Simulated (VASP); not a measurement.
# PbS (R3m) in VASP: single point with LDA

Aim: the single point of PbS with LDA.

All numbers are computed with VASP 6.6.1; they aren't measurements. Logs are shortened: lines on timing, memory, paths and dates and some standing lists are left out, and cuts for length are marked.

**1. The cell of the first run**

The structure is trigonal, space group R3m (No. 160). Conventional cell: a = 4.066 Å, b = 4.066 Å, c = 11.184 Å, α = 90.00°, β = 90.00°, γ = 120.00°. Pb (site symmetry 3m) has 6 S at 2.96 to 3.04 Å within 3.9 Å. Within 3.9 Å of S (site symmetry 3m) lie 6 Pb at 2.96 to 3.04 Å.

**2. Single point, LDA, non-collinear spin, zero start, spin-orbit coupling**

INCAR reads:

```
SYSTEM = PbS
ALGO = Normal ; EDIFF = 1E-6
ENCUT = 520 ; GGA = CA
GGA_COMPAT = .False. ; ISIF = 2
ISMEAR = -1 ; LASPH = .True.
LCHARG = .True. ; LORBIT = 11
LORBMOM = .True. ; LREAL = .False.
LSORBIT = .True. ; LVHAR = .True.
LWAVE = .False. ; MAGMOM = 0 0 0 0 0 0
NBANDS = 32 ; NELM = 150
PREC = Accurate ; SIGMA = 0.05
```

KPOINTS reads:

```
k-points
0
Gamma
  6 6 6
  0 0 0
```

POSCAR reads:

```
PbS
1.0
    2.0329096700      1.1737009500      3.7280695500
   -2.0329096700      1.1737009500      3.7280695500
    0.0000000000     -2.3474019000      3.7280695500
Pb S
1 1
Direct
    0.9805657800      0.9805657800      0.9805657800
    0.4750355500      0.4750355500      0.4750355500
```

Potentials or basis: VASP PAW LDA potentials, release 64 (Pb_d, S).

On the command line:

```
> cat potpaw_LDA.64/Pb_d/POTCAR potpaw_LDA.64/S/POTCAR > POTCAR
> mpirun -np 1 vasp_ncl > vasp.out
```

OUTCAR:

```text
SYSTEM = PbS
   EDIFF = 1E-6
   ENCUT = 520
   GGA = CA
   ISIF = 2
   ISMEAR = -1
   LASPH = .True.
   LORBIT = 11
   LREAL = .False.
   LSORBIT = .True.
   NELM = 150
   PREC = Accurate

 ion  position               nearest neighbor table
   1  0.981  0.981  0.981-   2 2.96   2 2.96   2 2.96   2 3.04   2 3.04   2 3.04
   2  0.475  0.475  0.475-   1 2.96   1 2.96   1 2.96   1 3.04   1 3.04   1 3.04

  LATTYP: Found a trigonal (rhomboedric) cell.
 ALAT       =     4.4055417619
 COS(alpha) =     0.5741393463

  Lattice vectors:

 A1 = (   2.0329096700,   1.1737009500,   3.7280695500)
 A2 = (  -2.0329096700,   1.1737009500,   3.7280695500)
 A3 = (   0.0000000000,  -2.3474019000,   3.7280695500)

Analysis of symmetry for initial positions (statically):
=====================================================================
 Subroutine PRICEL returns:
 Original cell was already a primitive cell.

 Routine SETGRP: Setting up the symmetry group for a
 trigonal (rhombohedral) supercell.

 Subroutine GETGRP returns: Found  6 space group operations
 (whereof  6 operations were pure point group operations)
 out of a pool of 12 trial point group operations.

The static configuration has the point symmetry C_3v.

Analysis of symmetry for dynamics (positions and initial velocities):
=====================================================================
 Subroutine PRICEL returns:
 Original cell was already a primitive cell.

 Routine SETGRP: Setting up the symmetry group for a
 trigonal (rhombohedral) supercell.

 Subroutine GETGRP returns: Found  6 space group operations
 (whereof  6 operations were pure point group operations)
 out of a pool of 12 trial point group operations.

The dynamic configuration has the point symmetry C_3v.

Analysis of structural, dynamic, and magnetic symmetry:
=====================================================================
 Subroutine PRICEL returns:
 Original cell was already a primitive cell.

 Routine SETGRP: Setting up the symmetry group for a
 trigonal (rhombohedral) supercell.

 Subroutine GETGRP returns: Found  6 space group operations
 (whereof  6 operations were pure point group operations)
 out of a pool of 12 trial point group operations.

The overall configuration has the point symmetry C_3v.

 Subroutine INISYM returns: Found  6 space group operations
 (whereof  6 operations are pure point group operations),
 and found     1 'primitive' translations

----------------------------------------------------------------------------------------

                                     Primitive cell

  volume of cell :      53.3717

  direct lattice vectors                    reciprocal lattice vectors
     2.032909670  1.173700950  3.728069550     0.245952886  0.142000964  0.089411780
    -2.032909670  1.173700950  3.728069550    -0.245952886  0.142000964  0.089411780
     0.000000000 -2.347401900  3.728069550     0.000000000 -0.284001929  0.089411780

  length of vectors
     4.405541762  4.405541762  4.405541766     0.297744122  0.297744122  0.297744121

  position of ions in fractional coordinates (direct lattice)
     0.980565780  0.980565780  0.980565780
     0.475035550  0.475035550  0.475035550

  ion indices of the primitive-cell ions
   primitive index   ion index
                 1           1
                 2           2

----------------------------------------------------------------------------------------

 KPOINTS: k-points

Automatic generation of k-mesh.
 Grid dimensions read from file:
 generate k-points for:    6    6    6

 Generating k-lattice:

  Cartesian coordinates                     Fractional coordinates (reciprocal lattice)
     0.040992148  0.023666827  0.014901963     0.166666667  0.000000000  0.000000000
    -0.040992148  0.023666827  0.014901963     0.000000000  0.166666667  0.000000000
     0.000000000 -0.047333655  0.014901963     0.000000000  0.000000000  0.166666667

[... 90 lines left out ...]
 NGX is ok and might be reduce to    36
   NGX = 17   NGY = 17   NGZ = 17

 number of electron      20.0000000 magnetization       0.0000000      0.0000000      0.0000000

 number of electron      20.0000002 magnetization      -0.0000000      0.0000000     -0.0000000

 number of electron      20.0000002 magnetization      -0.0000000      0.0000000      0.0000000

 Free energy of the ion-electron system (eV)
  ---------------------------------------------------
  ext. energy  EPLUGINS =         0.00000000
  ---------------------------------------------------
  free energy    TOTEN  =       -10.29647433 eV

  energy without entropy =      -10.29507533  energy(sigma->0) =      -10.29577483

 E-fermi :   5.0382     XC(G=0):  -9.9343

 val. band max:        4.8525327569   @ k =   0.5000  -0.0000   0.0000
 cond. band min:       5.0580689678   @ k =   0.5000  -0.0000   0.0000
 fundamental gap:      0.2055362109
 Fermi energy:         5.0381825002

 k-point     1 :       0.0000    0.0000    0.0000
  band No.  band energies     occupation
      1     -12.9602      1.00000
      2     -12.9602      1.00000
      3     -12.9304      1.00000
      4     -12.9304      1.00000
      5     -10.4108      1.00000
      6     -10.4108      1.00000
[... 829 lines left out ...]
     31      13.8356      0.00000
     32      13.8454      0.00000

 [... further k-points ...]
[... 5 lines left out ...]
  --------------------------------------------------------------------------------------
  -------------------------------------------------------------------------------------
  Total       -0.8951586     -0.8951586     -2.5895235      0.0000000     -0.0000000      0.0000000
  in kB      -26.8719863    -26.8719865    -77.7355435      0.0000000     -0.0000000      0.0000000
  external PRESSURE =     -43.8265054 kB  Pullay stress =       0.0000000 kB

 VOLUME and BASIS-vectors are now :
 -----------------------------------------------------------------------------
  energy-cutoff  :      520.00
  volume of cell :       53.37
      direct lattice vectors                 reciprocal lattice vectors
     2.032909670  1.173700950  3.728069550     0.245952886  0.142000964  0.089411780
    -2.032909670  1.173700950  3.728069550    -0.245952886  0.142000964  0.089411780
     0.000000000 -2.347401900  3.728069550     0.000000000 -0.284001929  0.089411780

 POSITION                                       TOTAL-FORCE (eV/Angst)
 -----------------------------------------------------------------------------------
      0.00000      0.00000     10.96685         0.000000      0.000000      0.065244
      0.00000      0.00000      5.31290         0.000000      0.000000     -0.065244
 -----------------------------------------------------------------------------------
    total drift:                               -0.000000      0.000000     -0.000935

  FREE ENERGIE OF THE ION-ELECTRON SYSTEM (eV)
  ---------------------------------------------------
  free  energy   TOTEN  =       -10.2964743252 eV

  energy  without entropy=      -10.2950753314  energy(sigma->0) =      -10.29577483

 orbital moment (x)

 # of ion     p       d       tot
 ----------------------------------------
  1         0.000  -0.000  -0.000
  2         0.000   0.000   0.000
 ----------------------------------------
            0.000  -0.000  -0.000

 orbital moment (y)

 # of ion     p       d       tot
 ----------------------------------------
  1         0.000   0.000   0.000
  2         0.000   0.000   0.000
 ----------------------------------------
            0.000   0.000   0.000

 orbital moment (z)

 # of ion     p       d       tot
 ----------------------------------------
  1        -0.000   0.000  -0.000
  2         0.000   0.000   0.000
 ----------------------------------------
           -0.000   0.000  -0.000

 Spin-Orbit-Coupling matrix elements

 Ion:    1  E_soc:     -0.8345233
 l=   1
     0.0000000    -0.0702929    -0.0722115
    -0.0702929     0.0000000    -0.0702929
    -0.0722115    -0.0702929     0.0000000
 l=   2
     0.0000000    -0.0136068     0.0000000    -0.0136068    -0.0546756
    -0.0136068     0.0000000    -0.0409096    -0.0135424    -0.0136068
     0.0000000    -0.0409096     0.0000000    -0.0409096     0.0000000
    -0.0136068    -0.0135424    -0.0409096     0.0000000    -0.0136068
    -0.0546756    -0.0136068     0.0000000    -0.0136068     0.0000000
 l=   3
     0.0000000     0.0000000     0.0000000     0.0000000     0.0000000     0.0000000     0.0000000
     0.0000000     0.0000000     0.0000000     0.0000000     0.0000000     0.0000000     0.0000000
     0.0000000     0.0000000     0.0000000     0.0000000     0.0000000     0.0000000     0.0000000
     0.0000000     0.0000000     0.0000000     0.0000000     0.0000000     0.0000000     0.0000000
     0.0000000     0.0000000     0.0000000     0.0000000     0.0000000     0.0000000     0.0000000
     0.0000000     0.0000000     0.0000000     0.0000000     0.0000000     0.0000000     0.0000000
     0.0000000     0.0000000     0.0000000     0.0000000     0.0000000     0.0000000     0.0000000

 Ion:    2  E_soc:     -0.0041579
 l=   1
     0.0000000    -0.0006709    -0.0007371
    -0.0006709     0.0000000    -0.0006709
    -0.0007371    -0.0006709     0.0000000
 l=   2
     0.0000000     0.0000000     0.0000000     0.0000000     0.0000000
     0.0000000     0.0000000     0.0000000     0.0000000     0.0000000
     0.0000000     0.0000000     0.0000000     0.0000000     0.0000000
     0.0000000     0.0000000     0.0000000     0.0000000     0.0000000
     0.0000000     0.0000000     0.0000000     0.0000000     0.0000000
 l=   3
     0.0000000     0.0000000     0.0000000     0.0000000     0.0000000     0.0000000     0.0000000
     0.0000000     0.0000000     0.0000000     0.0000000     0.0000000     0.0000000     0.0000000
     0.0000000     0.0000000     0.0000000     0.0000000     0.0000000     0.0000000     0.0000000
     0.0000000     0.0000000     0.0000000     0.0000000     0.0000000     0.0000000     0.0000000
     0.0000000     0.0000000     0.0000000     0.0000000     0.0000000     0.0000000     0.0000000
     0.0000000     0.0000000     0.0000000     0.0000000     0.0000000     0.0000000     0.0000000
     0.0000000     0.0000000     0.0000000     0.0000000     0.0000000     0.0000000     0.0000000

 total charge

# of ion       s       p       d       tot
------------------------------------------
    1        1.465   0.540   9.839  11.844
    2        1.357   2.288   0.000   3.645
--------------------------------------------------
tot          2.822   2.828   9.839  15.489

 magnetization (x)

# of ion       s       p       d       tot
------------------------------------------
    1        0.000   0.000   0.000   0.000
    2        0.000   0.000   0.000   0.000
--------------------------------------------------
tot          0.000   0.000   0.000   0.000

 magnetization (y)

# of ion       s       p       d       tot
------------------------------------------
    1        0.000   0.000   0.000   0.000
    2        0.000   0.000   0.000   0.000
--------------------------------------------------
tot          0.000   0.000   0.000   0.000

 magnetization (z)

# of ion       s       p       d       tot
------------------------------------------
    1        0.000   0.000   0.000   0.000
    2        0.000   0.000   0.000   0.000
--------------------------------------------------
tot          0.000   0.000   0.000   0.000
```

Run time: 2.5 min. Hardware: 1 thread of Intel Xeon 6975P-C (Granite Rapids), shared host; peak memory 0.36 GiB.

Results:

| Item | Value |
| --- | --- |
| Free energy | -10.2965 eV |
| Pressure | -4.4 GPa |
| Largest force | 0.065 eV/Å |
| Net moment | 0.00 μB per cell |
| Valence electrons inside the program's atomic spheres | Pb 11.84; S 3.65 |

Forces in eV/Å, atoms in the order of the input:
```
Pb   0.000  0.000  0.065
S    0.000  0.000 -0.065
```

Moments on the atoms (μB; x, y, z):
```
Pb  0.00 0.00 0.00
S   0.00 0.00 0.00
```

Caveat: the cell stands under tension.
